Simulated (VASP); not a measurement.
# FeMo2 (Fmmm) in VASP: single point with r2SCAN

Aim: the single point of FeMo2 with r2SCAN.

All numbers are computed with VASP 6.6.1; they aren't measurements. Logs are shortened: lines on timing, memory, paths and dates and some standing lists are left out, and cuts for length are marked.

### 1 The cell of the first run

The structure is orthorhombic, space group Fmmm (No. 69). Conventional cell: a = 3.161 Å, b = 4.288 Å, c = 12.884 Å, α = 90.00°, β = 90.00°, γ = 90.00°. Fe (site symmetry mmm) has 8 Mo at 2.61 to 2.99 Å and 6 Fe at 2.66 to 3.16 Å within 3.4 Å. Mo (site symmetry mm2) has 4 Fe at 2.61 to 2.99 Å and 10 Mo at 2.66 to 3.16 Å within 3.4 Å.

### 2 Single point, r2SCAN, collinear spin, ferromagnetic start

POSCAR

```
FeMo2
1.0
    0.0000000000      2.1441190000      6.4418640000
    1.5806120000      0.0000000000      6.4418640000
    1.5806120000      2.1441190000      0.0000000000
Fe Mo
1 2
Direct
    0.0000000000      0.0000000000      0.0000000000
    0.3386310000      0.3386310000      0.6613690000
    0.6613690000      0.6613690000      0.3386310000
```

INCAR.step1

```
SYSTEM = FeMo2
ALGO = Normal ; EDIFF = 1E-4
ENCUT = 520 ; GGA = PE
ISMEAR = -1 ; ISPIN = 2
KPAR = 4 ; LASPH = .TRUE.
LCHARG = .FALSE. ; LMAXMIX = 4
LREAL = .FALSE. ; LWAVE = .TRUE.
MAGMOM = 2.8 0 0 ; NBANDS = 29
NELM = 150 ; PREC = Accurate
SIGMA = 0.15
```

INCAR.step2

```
SYSTEM = FeMo2
ALGO = Normal ; EDIFF = 1E-6
ENCUT = 520 ; ISIF = 2
ISMEAR = -1 ; ISPIN = 2
ISTART = 1 ; KPAR = 4
LASPH = .TRUE. ; LCHARG = .FALSE.
LMAXMIX = 4 ; LMIXTAU = .TRUE.
LORBIT = 11 ; LREAL = .FALSE.
LWAVE = .FALSE. ; MAGMOM = 2.8 0 0
METAGGA = R2SCAN ; NBANDS = 29
NELM = 150 ; PREC = Accurate
SIGMA = 0.15
```

KPOINTS

```
k-points
0
G
  14 14 14
  0 0 0
```

Potentials or basis: VASP PAW PBE potentials, release 64 (Fe, Mo_sv).

Run with:

```sh
$ cat potpaw_PBE.64/Fe/POTCAR potpaw_PBE.64/Mo_sv/POTCAR > POTCAR
$ cp INCAR.step1 INCAR
$ mpirun -np 4 vasp_std > vasp.out
$ cp INCAR.step2 INCAR
$ mpirun -np 4 vasp_std > vasp.out
```

OUTCAR:

```text
SYSTEM = FeMo2
   EDIFF = 1E-6
   ENCUT = 520
   ISIF = 2
   ISMEAR = -1
   ISPIN = 2
   ISTART = 1
   LASPH = .TRUE.
   LORBIT = 11
   LREAL = .FALSE.
   METAGGA = R2SCAN
   NELM = 150
   PREC = Accurate

 ion  position               nearest neighbor table
   1  0.000  0.000  0.000-   3 2.61   3 2.61   2 2.61   2 2.61   2 2.99   3 2.99   3 2.99   2 2.99

   2  0.339  0.339  0.661-   1 2.61   1 2.61   3 2.78   3 2.78   1 2.99   1 2.99   3 3.13   3 3.13

   3  0.661  0.661  0.339-   1 2.61   1 2.61   2 2.78   2 2.78   1 2.99   1 2.99   2 3.13   2 3.13

  LATTYP: Found a face centered orthorhombic cell.
 ALAT       =     3.1612240000
 B/A-ratio  =     1.3565119080
 C/A-ratio  =     4.0755504830

  Lattice vectors:

 A1 = (   0.0000000000,   2.1441190000,   6.4418640000)
 A2 = (   1.5806120000,   0.0000000000,   6.4418640000)
 A3 = (   1.5806120000,   2.1441190000,   0.0000000000)

Analysis of symmetry for initial positions (statically):
=====================================================================
 Subroutine PRICEL returns:
 Original cell was already a primitive cell.

 Routine SETGRP: Setting up the symmetry group for a
 face centered orthorhombic supercell.

 Subroutine GETGRP returns: Found  8 space group operations
 (whereof  8 operations were pure point group operations)
 out of a pool of  8 trial point group operations.

The static configuration has the point symmetry D_2h.

Analysis of symmetry for dynamics (positions and initial velocities):
=====================================================================
 Subroutine PRICEL returns:
 Original cell was already a primitive cell.

 Routine SETGRP: Setting up the symmetry group for a
 face centered orthorhombic supercell.

 Subroutine GETGRP returns: Found  8 space group operations
 (whereof  8 operations were pure point group operations)
 out of a pool of  8 trial point group operations.

The dynamic configuration has the point symmetry D_2h.

Analysis of structural, dynamic, and magnetic symmetry:
=====================================================================
 Subroutine PRICEL returns:
 Original cell was already a primitive cell.

 Routine SETGRP: Setting up the symmetry group for a
 face centered orthorhombic supercell.

 Subroutine GETGRP returns: Found  8 space group operations
 (whereof  8 operations were pure point group operations)
 out of a pool of  8 trial point group operations.

The overall configuration has the point symmetry D_2h.

 Subroutine INISYM returns: Found  8 space group operations
 (whereof  8 operations are pure point group operations),
 and found     1 'primitive' translations

----------------------------------------------------------------------------------------

                                     Primitive cell

  volume of cell :      43.6632

  direct lattice vectors                    reciprocal lattice vectors
     0.000000000  2.144119000  6.441864000    -0.316333167  0.233196012  0.077617286
     1.580612000  0.000000000  6.441864000     0.316333167 -0.233196012  0.077617286
     1.580612000  2.144119000  0.000000000     0.316333167  0.233196012 -0.077617286

  length of vectors
     6.789319412  6.632943999  2.663753101     0.400588936  0.400588936  0.400588936

  position of ions in fractional coordinates (direct lattice)
     0.000000000  0.000000000  0.000000000
     0.338631000  0.338631000  0.661369000
     0.661369000  0.661369000  0.338631000

  ion indices of the primitive-cell ions
   primitive index   ion index
                 1           1
                 2           2
                 3           3

----------------------------------------------------------------------------------------

 KPOINTS: k-points

Automatic generation of k-mesh.
 Grid dimensions read from file:
 generate k-points for:   14   14   14

 Generating k-lattice:

  Cartesian coordinates                     Fractional coordinates (reciprocal lattice)
    -0.022595226  0.016656858  0.005544092     0.071428571  0.000000000  0.000000000
     0.022595226 -0.016656858  0.005544092     0.000000000  0.071428571  0.000000000
     0.022595226  0.016656858 -0.005544092    -0.000000000 -0.000000000  0.071428571

  Length of vectors
     0.028613495  0.028613495  0.028613495

  Shift w.r.t. Gamma in fractional coordinates (k-lattice)
     0.000000000  0.000000000  0.000000000

 Subroutine IBZKPT returns following result:
 ===========================================

 Found    428 irreducible k-points:

 Following reciprocal coordinates:
            Coordinates               Weight
  0.000000  0.000000  0.000000      1.000000
  0.071429  0.000000  0.000000      8.000000
  0.142857  0.000000  0.000000      8.000000
  0.214286  0.000000  0.000000      8.000000
  0.285714  0.000000  0.000000      8.000000
  0.357143  0.000000  0.000000      8.000000
[... 16 lines left out ...]
  0.214286  0.142857  0.000000      8.000000
  0.285714  0.142857 -0.000000      8.000000
 [... further k-points ...]
   k-points           NKPTS =    428   k-points in BZ     NKDIM =    428   number of bands    NBANDS=     29
   number of dos      NEDOS =    301   number of ions     NIONS =      3
   total plane-waves  NPLWV =  50000
   dimension x,y,z NGX =    50 NGY =   50 NGZ =   20
   dimension x,y,z NGXF=   100 NGYF=  100 NGZF=   40
   ions per type =               1   2
   NGX,Y,Z   is equivalent  to a cutoff of  12.24, 12.53, 12.48 a.u.
   NGXF,Y,Z  is equivalent  to a cutoff of  24.49, 25.06, 24.96 a.u.
 SYSTEM =  FeMo2
   PREC   = accura    normal or accurate (medium, high low for compatibility)
   ISTART =      1    job   : 0-new  1-cont  2-samecut
   ICHARG =      0    charge: 1-file 2-atom 10-const
   ISPIN  =      2    spin polarized calculation?
   LNONCOLLINEAR =      F non collinear calculations
   LSORBIT =      F    spin-orbit coupling
   LASPH  =      T    aspherical Exc in radial PAW
   ENCUT  =  520.0 eV  38.22 Ry    6.18 a.u.  12.62 12.33  4.95*2*pi/ulx,y,z
   NELM   =    150;   NELMIN=  2; NELMDL=  0     # of ELM steps
   EDIFF  = 0.1E-05   stopping-criterion for ELM
   LREAL  =      F    real-space projection
   EDIFFG = 0.1E-04   stopping-criterion for IOM
   NSW    =      0    number of steps for IOM
   IBRION =     -1    ionic relax: 0-MD 1-quasi-New 2-CG
   NFREE  =      0    steps in history (QN), initial steepest desc. (CG)
   ISIF   =      2    stress and relaxation
   ISYM   =      2    0-nonsym 1-usesym 2-fastsym
   POTIM  = 0.5000    time-step for ionic-motion
   TEBEG  =    0.0;   TEEND  =   0.0 temperature during run
   PSTRESS=    0.0 pullay stress
   NELECT =      36.0000    total number of electrons
   NUPDOWN=      -1.0000    fix difference up-down
   EMIN   =  10.00;   EMAX   =-10.00  energy-range for DOS
   EFERMI =   0.00;   METHOD = LEGACY
   ISMEAR =    -1;   SIGMA  =   0.15  broadening in eV -4-tet -1-fermi 0-gaus
   EFERMI_NEDOS =   21; number of points for ismear=-14 and -15
   IALGO  =     38    algorithm
   IMIX   =      4    mixing-type and parameters
     AMIX     =   0.40;   BMIX     =  1.00
     AMIX_MAG =   1.60;   BMIX_MAG =  1.00
  volume/ion in A,a.u.               =      14.55        98.22
  Fermi-wavevector in a.u.,A,eV,Ry     =   1.535101  2.900921 32.062627  2.356537
  Thomas-Fermi vector in A             =   2.641937
   LORBIT       =     11    0 simple, 1 ext, 2 COOP (PROOUT), +10 PAW based schemes
   METAGGA = R2SCAN    functional components
   LHFCALC =     F    Hartree Fock is set to
   AEXX    =    0.0000 exact exchange contribution
   IVDW    =     0    specifies the selected vdW correction
   LEPSILON=     F    determine dielectric tensor
   LRPA    =     F    only Hartree local field effects (RPA)
 spin polarized calculation
  energy-cutoff  :      520.00
  volume of cell :       43.66
 maximum number of plane-waves:      1193
   NGX = 25   NGY = 25   NGZ =  9

 number of electron      35.9999999 magnetization       2.3046887

 Free energy of the ion-electron system (eV)
  ---------------------------------------------------
  ext. energy  EPLUGINS =         0.00000000
  ---------------------------------------------------
  free energy    TOTEN  =       -66.25874660 eV

  energy without entropy =      -66.11551003  energy(sigma->0) =      -66.18712831

 E-fermi :  10.4558     XC(G=0): -14.3612

 val. band max:       10.4491952674   @ k =   0.2857   0.5000   0.0714
 cond. band min:      10.4569863988   @ k =  -0.2143  -0.0000   0.2143
 fundamental gap:      0.0077911315
 Fermi energy:        10.4557810087

 spin component 1

 k-point     1 :       0.0000    0.0000    0.0000
  band No.  band energies     occupation
      1     -52.5686      1.00000
      2     -52.4415      1.00000
      3     -26.2088      1.00000
      4     -25.5001      1.00000
      5     -25.3509      1.00000
      6     -25.1570      1.00000
[... 21 lines left out ...]
     28      24.9834      0.00000
     29      25.2553      0.00000
[... 705 lines left out ...]
 k-point    24 :       0.2857    0.1429   -0.0000
  band No.  band energies     occupation
      1     -52.5282      1.00000
      2     -52.4137      1.00000
      3     -26.1522      1.00000
      4     -25.6134      1.00000
      5     -25.4029      1.00000
      6     -25.3518      1.00000
[... 21 lines left out ...]
     28      23.9654      0.00000
     29      25.8192      0.00000

 [... further k-points ...]

 spin component 2

 k-point     1 :       0.0000    0.0000    0.0000
  band No.  band energies     occupation
      1     -52.6462      1.00000
      2     -52.5197      1.00000
      3     -26.3315      1.00000
      4     -25.6316      1.00000
      5     -25.4121      1.00000
      6     -25.2194      1.00000
[... 21 lines left out ...]
     28      24.9803      0.00000
     29      25.2935      0.00000
[... 705 lines left out ...]
 k-point    24 :       0.2857    0.1429   -0.0000
  band No.  band energies     occupation
      1     -52.6058      1.00000
      2     -52.4920      1.00000
      3     -26.2719      1.00000
      4     -25.7168      1.00000
      5     -25.4922      1.00000
      6     -25.4167      1.00000
[... 21 lines left out ...]
     28      24.3553      0.00000
     29      25.9905      0.00000

 [... further k-points ...]
[... 5 lines left out ...]
  --------------------------------------------------------------------------------------
  -------------------------------------------------------------------------------------
  Total       -0.6664495     -0.5552981     -0.1795889     -0.0000000      0.0000000      0.0000000
  in kB      -24.4546876    -20.3761005     -6.5898321     -0.0000000      0.0000000      0.0000000
  external PRESSURE =     -17.1402067 kB  Pullay stress =       0.0000000 kB

 VOLUME and BASIS-vectors are now :
 -----------------------------------------------------------------------------
  energy-cutoff  :      520.00
  volume of cell :       43.66
      direct lattice vectors                 reciprocal lattice vectors
     0.000000000  2.144119000  6.441864000    -0.316333167  0.233196012  0.077617286
     1.580612000  0.000000000  6.441864000     0.316333167 -0.233196012  0.077617286
     1.580612000  2.144119000  0.000000000     0.316333167  0.233196012 -0.077617286

 POSITION                                       TOTAL-FORCE (eV/Angst)
 -----------------------------------------------------------------------------------
      0.00000      0.00000      0.00000         0.000000     -0.000000     -0.000000
      1.58061      2.14412      4.36283        -0.000000      0.000000     -0.187550
      1.58061      2.14412      8.52090        -0.000000      0.000000      0.187550
 -----------------------------------------------------------------------------------
    total drift:                               -0.000000     -0.000000      0.000000

  FREE ENERGIE OF THE ION-ELECTRON SYSTEM (eV)
  ---------------------------------------------------
  free  energy   TOTEN  =       -66.2587465960 eV

  energy  without entropy=      -66.1155100296  energy(sigma->0) =      -66.18712831

 total charge

# of ion       s       p       d       tot
------------------------------------------
    1        0.471   0.535   6.128   7.134
    2        2.378   6.203   3.907  12.488
    3        2.378   6.203   3.907  12.488
--------------------------------------------------
tot          5.226  12.942  13.942  32.109

 magnetization (x)

# of ion       s       p       d       tot
------------------------------------------
    1        0.021  -0.015   2.646   2.652
    2       -0.009  -0.019  -0.084  -0.113
    3       -0.009  -0.019  -0.084  -0.113
--------------------------------------------------
tot          0.002  -0.054   2.479   2.426
```

Wall time 22 min (4 MPI ranks of Intel Xeon Platinum 8488C (Sapphire Rapids), shared host); peak memory 0.87 GiB.

Results:

- Free energy: -66.2587 eV
- Pressure: -1.7 GPa
- Largest force: 0.188 eV/Å
- Net moment: 2.30 μB per cell
- Site moments: Fe +2.65; Mo -0.11 μB
- Valence electrons inside the program's atomic spheres: Fe 7.13; Mo 12.49

Forces on the atoms (eV/Å):
```
Fe   0.000  0.000  0.000
Mo   0.000  0.000 -0.188
Mo   0.000  0.000  0.188
```

Caveat: the PAW data sets were made with another functional, which shifts forces and pressure a little.
